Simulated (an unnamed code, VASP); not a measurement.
# Cross-check of Te2Pd (Merenskyite) between VASP and the unnamed code, part 2 of 2

Aim: how closely do two programs agree when they are given the same cell, functional and k mesh? The cell is taken from a series of runs on this material, whose earlier steps may have relaxed, scaled, displaced or heated it; both programs get it as it stands.

VASP 6.6.1 and the unnamed code.

So far: Set-up; VASP: zone-centre phonons, PBEsol.

### 3. The unnamed code: zone-centre phonons, PBEsol

Level of this step: the unnamed code beside VASP: Kohn-Sham DFT, plane waves, PBEsol (unnamed code).

The unnamed code runs on its PAW soft_1 files.

The same cell, functional, mesh and smearing now go to the unnamed code.

Input file input.yaml:

```yaml
crystal:
  lattice:
    - [4.0390861248, 0.0, 0.0]
    - [-2.0195430624, 3.4979511921, 0.0]
    - [0.0, 0.0, 5.0691118518]
  atoms:
    - { symbol: Te, position: [0.3333333333, 0.6666666667, 0.2673573249] }
    - { symbol: Te, position: [0.6666666667, 0.3333333333, 0.7326426751] }
    - { symbol: Pd, position: [0.0, 0.0, 0.0] }
kpoints:
  mp_grid: { grid: [16, 16, 10] }
hamiltonian:
  xc: pbesol
  pseudopotentials: { kind: paw, paw: { folder: soft_1 }, xc_functional: pbe }
scf:
  occupations: { method: methfessel_paxton, width: 0.2 }
output:
  eigenvalues: true
phonons:
  method: dfpt
basis:
  ecutwfc: 340
```

The run is started by

```bash
$ dft run input.yaml --threads 4 --pin off --max-ram 8192MiB --backend cpu --events-out ev --progress --plain --runs-dir out
```

Numbers of over 12 decimals in the logs are rounded to 6 here.

The log of the run:

```text
Warning: basis.ecutwfc = 340 eV is below the records' recommended 420 eV, and the density's cutoff is lower with it unless basis.ecutrho_ratio is high enough to keep the records' density cutoff: compare with a run at a higher cutoff
Engine: dft, x86_64-unknown-linux-gnu
Pseudopotentials: kind: paw
Pseudopotential: Te, paw, valence charge 16, recommended cutoff 420 eV (normal), soft_1/Te.paw
Pseudopotential: Pd, paw, valence charge 18, recommended cutoff 420 eV (normal), soft_1/Pd.paw
Functional definition: PBEsol
  exchange = pbesol_x
  correlation = pbesol_c
Crystal: 3 atoms, lattice volume = 71.619 Å³
Basis set: ecut = 340 eV, 1011 PW (Γ), exchange–correlation on 50×50×64 points (8 copies of the dense FFT grid, shifted against one another)
Bands: 30, of which v1, the nominal top of the filled ones, is band 25 counted from 1 (24 counted from 0)
Symmetry: 12 space group operations
k-points: 690 of 2560 (irreducible under 2 space group operations, time reversal used)
Non-local potential: Te, projectors of the file, l = 0: 2, l = 1: 2, l = 2: 2, l = 3: 1
Non-local potential: Pd, projectors of the file, l = 0: 2, l = 1: 2, l = 2: 2, l = 3: 1
PAW form: soft (Blöchl's): semilocal exchange-correlation on the pseudo side does not see the compensation charge
PAW frozen core: Te, regenerated for the run's functional, and the local potential with it (the file was generated under x = pbe(κ = 0.804, μ = 0.219515), c = pbe(β = 0.066725))
PAW frozen core: Pd, regenerated for the run's functional, and the local potential with it (the file was generated under x = pbe(κ = 0.804, μ = 0.219515), c = pbe(β = 0.066725))
PAW one-centre angular grid: Te, 590 points (default); XC on 64 Gauss nodes
PAW one-centre angular grid: Pd, 590 points (default); XC on 64 Gauss nodes
Initial density: superposition of atomic densities (chi_scale 0.1, normalization cell, long waves kept (reshape's long-wave potential 0.00 eV rms))
Initial wavefunctions: pseudopotential atomic-orbital guess
Functional: x = pbesol(κ = 0.804, μ = 0.123457), c = pbesol(β = 0.046)
SCF iter   1: F=—  HF=-20715.260582 eV  |F-HF|=—  |Δ(HF+E_count)|=         —  Δρ=1.70e-1  dr2=3.25e1  ethr=3.10e-3  ⟨swp⟩=7.3  Hψ=94123  notcnv=0
preconditioner: auto → Kerker (q_TF=auto, 2.570 Å⁻¹)  [metal: Δε(μ)=0.034 eV  Ē_g=8.457 eV  σ=0.200 eV  W_gap=0.14  n_scr=22 (ndim 8)  ℏωp=20.6 eV  f_vac=0.004  D(μ)=0.20/eV (n_scr^D=0)]
SCF iter   2: F=—  HF=-20711.846161 eV  |F-HF|=—  |Δ(HF+E_count)|=    3.41e0  S|Δr|=    0.00e0  Δρ=6.85e-2  dr2=6.29e0  ethr=3.10e-3  ⟨swp⟩=2.9  Hψ=48052  notcnv=0  defer=106
SCF iter   3: F=—  HF=-20711.040191 eV  |F-HF|=—  |Δ(HF+E_count)|=   8.06e-1  S|Δr|=    0.00e0  Δρ=1.39e-2  dr2=2.59e-1  ethr=3.10e-3  ⟨swp⟩=2.2  Hψ=33694  notcnv=0  defer=134
SCF iter   4: F=—  HF=-20710.989565 eV  |F-HF|=—  |Δ(HF+E_count)|=   5.06e-2  S|Δr|=    0.00e0  Δρ=2.36e-3  dr2=1.05e-2  ethr=5.18e-4  ⟨swp⟩=1.6  Hψ=29212  notcnv=0  defer=134
SCF iter   5: F=—  HF=-20710.988536 eV  |F-HF|=—  |Δ(HF+E_count)|=   1.03e-3  S|Δr|=    0.00e0  Δρ=7.52e-4  dr2=9.67e-4  ethr=2.11e-5  ⟨swp⟩=1.8  Hψ=25226  notcnv=0  defer=134
SCF iter   6: F=—  HF=-20710.988410 eV  |F-HF|=—  |Δ(HF+E_count)|=   1.26e-4  S|Δr|=    0.00e0  Δρ=2.74e-4  dr2=9.64e-5  ethr=1.93e-6  ⟨swp⟩=2.9  Hψ=39783  notcnv=0  defer=134
SCF iter   7: F=—  HF=-20710.988399 eV  |F-HF|=—  |Δ(HF+E_count)|=   1.12e-5  S|Δr|=    0.00e0  Δρ=8.54e-5  dr2=9.03e-6  ethr=1.93e-7  ⟨swp⟩=2.0  Hψ=34795  notcnv=0  defer=134
SCF iter   8: F=—  HF=-20710.988397 eV  |F-HF|=—  |Δ(HF+E_count)|=   2.22e-6  S|Δr|=    0.00e0  Δρ=3.14e-5  dr2=1.25e-6  ethr=1.81e-8  ⟨swp⟩=2.7  Hψ=35752  notcnv=0  defer=134
SCF iter   9: F=—  HF=-20710.988397 eV  |F-HF|=—  |Δ(HF+E_count)|=   3.30e-7  S|Δr|=    0.00e0  Δρ=1.05e-5  dr2=1.28e-7  ethr=2.50e-9  ⟨swp⟩=2.0  Hψ=28161  notcnv=0  defer=134
SCF iter  10: F=—  HF=-20710.988397 eV  |F-HF|=—  |Δ(HF+E_count)|=   2.80e-9  S|Δr|=    0.00e0  Δρ=3.19e-6  dr2=8.83e-9  ethr=2.57e-10  ⟨swp⟩=2.2  Hψ=28760  notcnv=0  defer=134
SCF iter  11: F=—  HF=-20710.988397 eV  |F-HF|=—  |Δ(HF+E_count)|=  5.60e-10  S|Δr|=    0.00e0  Δρ=7.97e-7  dr2=5.87e-10  ethr=1.77e-11  ⟨swp⟩=2.1  Hψ=28599  notcnv=0  defer=134
SCF iter  12: F=—  HF=-20710.988397 eV  |F-HF|=—  |Δ(HF+E_count)|=  1.31e-10  S|Δr|=    0.00e0  Δρ=3.04e-7  dr2=6.59e-11  ethr=1.17e-12  ⟨swp⟩=2.2  Hψ=34310  notcnv=0  defer=134
SCF iter  13: F=-20710.988397 eV  HF=-20710.988397 eV  |F-HF|=0.00e0  |Δ(HF+E_count)|=  1.46e-11  S|Δr|=    0.00e0  Δρ=7.56e-8  dr2=4.30e-12  ethr=1.00e-12  ⟨swp⟩=9.1  Hψ=110066  notcnv=0
SCF 1 converged in 13 iterations: F = -20710.988397 eV  dr2 = 4.30e-12
  greatest PAW one-centre occupation: 0.999 electrons in one spin orbital (limit 2), on the Pd atom at site 2 (counted from 0), in its partial waves of l = 0
DFPT response loops at Γ: preconditioner auto → Kerker (q_TF=auto, 2.570 Å⁻¹) (partly filled bands, converged f_vac=0.006); β = 1.00, the filter's whole step (`scf.mixing.beta` (0.50) is not read by the response loops under this deck's `scf.mixing.preconditioner`; to damp them name `kerker` or `kerker_dos`, under which they read `scf.mixing.beta`, and type it under 1.00, their step now; both keys bind the ground state too); Broyden in place of MSR1
SCF converged after 13 iterations
Stability not checked: this state was not tested for a lower state beside it, because cold or Methfessel-Paxton smearing, or corrected tetrahedra, fill the levels in a way that the test cannot read (fill_not_monotonic; see scf.lower_state_search)
Free energy (F): -20710.988397 eV
Harris-Foulkes:  -20710.988397 eV  (|F-HF|=0.00e0)
Internal energy: -20710.988374 eV  (E = F + TS)
E sigma→0 (E₀):  -20710.988391 eV
Entropy (-TS):   -0.000023 eV (-0.008 meV/atom)
Fermi energy:    13.060129 eV
--- Per-component energies (eV) ---
  E_band       = -676.806351
  E_kinetic    = 795.518883
  E_local      = -5473.271144  (includes V_loc(G=0)·N_el)
  E_nonlocal   = 506.494307
  E_hartree    = 2545.245340
  E_xc         = -382.820049
  E_vxc        = -381.287373  (∫ρ·V_xc dr)
  E_paw        = -12929.862115  (= ΣΔE_a)
  E_vpaw       = -1214.753231  (= ΣTr[D̂ρ^β])
  E_aug_tail   = 0.001564  (compensation charges beyond the density's cutoff)
  E_ewald      = -5773.347308
  E_core_change = 1.052148  (= ΣΔE_core)
  E_smearing   = -0.000023  (= −TS)
  E_closure    = -0.000000  (closes the sum)
  Σ components = -20710.988397   (vs F -20710.988397, Δ=0.00e0)
--- Band table (eV; the first three rows and the last of 690) ---
  k-point 0: bands = [... 21 lower, 10.7003, 12.9767, 12.9767, 13.6491, 13.6491, 14.9798, 15.9939, 18.2010, ... 1 higher]
  k-point 1: bands = [... 21 lower, 10.7127, 12.8085, 12.8085, 13.8468, 13.8468, 14.7237, 16.0649, 18.3907, ... 1 higher]
  k-point 2: bands = [... 21 lower, 10.7522, 12.5279, 12.5279, 14.0841, 14.2130, 14.2130, 16.3358, 18.7731, ... 1 higher]
  k-point 689: bands = [... 21 lower, 9.9517, 10.3346, 10.3947, 10.8317, 15.0067, 15.3734, 18.9896, 19.3372, ... 1 higher]
--- Phonons (Γ-DFPT): 4 representative perturbations + reference, on 690 of 2560 k-points (Σ response iterations 12) ---
  k mesh reduced under 2 symmetry operations, with k and −k counted as one. Each operation leaves every solved perturbation unchanged. A smaller set is not used because it would not reduce the number of displacements times k-points to solve
  ASR residual: 2.714e-5 → 0.000e0 eV/Å²; symmetrization residual: 1.399e-5 eV/Å²
  ASR residual per site (eV/Å²): 2.71e-5 2.71e-5 1.80e-5
  Γ frequencies (cm⁻¹): 0.00 0.00 0.00 77.99 77.99 134.03 172.03 184.54 184.54
  non-analytic LO–TO correction: not included (Born effective charges unavailable; polar crystals: no LO–TO splitting at Γ)
```

It took 3.8 min on 4 threads of AMD EPYC (Zen 3), shared host; peak memory 3.1 GiB.

Reading the cycles: dr2 is the Hartree energy of the density residual (eV), the measure of convergence; HF is the Harris–Foulkes estimate of the energy, which meets the free energy F at convergence.

### 4. Differences

Known differences besides the potentials themselves: the data sets hold 50 valence electrons in the unnamed code (on its PAW soft_1 files) and 22 in VASP; the cutoff is 340 eV in the unnamed code and 500 eV in VASP; the unnamed code makes its cores anew for this functional, VASP keeps those of its PBE data sets; the unnamed code's log warns that its cutoff lies below the recommended one. Total energies have different zeros and are not compared.

Compared:

```csv
quantity,unnamed code,VASP,difference
optical mode 1 to 2 (cm⁻¹),78.0,78.2,-0.30 %
optical mode 3 (cm⁻¹),134.0,134.3,-0.21 %
optical mode 4 (cm⁻¹),172.0,171.8,+0.14 %
optical mode 5 to 6 (cm⁻¹),184.5,184.4,+0.10 %
```

Modes are paired by rising frequency, not by their patterns, so a pair may set unlike modes beside each other; they are those without the splitting of longitudinal modes.

### 5. Results

```yaml
r_m_s_difference_of_the_optical_zone_centre_modes_each_program_s_sorted_by_frequency_zone_centre_phonons_pbesol: 0.23 cm⁻¹
```

The r.m.s. difference of the optical zone-centre modes, each program's sorted by frequency is 0.23 cm⁻¹ (zone-centre phonons, PBEsol). The data sets hold unlike numbers of valence electrons (50 in the unnamed code and 22 in VASP), so part of the differences may come from the potentials. How closely two codes agree says nothing of how well the functional describes the real material.

[Lines on the potential files, build, host, timing and source positions are cut from VASP's logs without a mark.]

[Logs are printed without paths, hosts, clocks, repeated set-up lines and the standing remarks that a program may print on its own settings, such as how far it seeks lower states.]

[Hosts, paths, dates, database ids (printed as entryN), source tags and the programs' standing remarks are cut or masked in the printed files.]

[VASP runs that did not converge can be left out without a line of their own.]
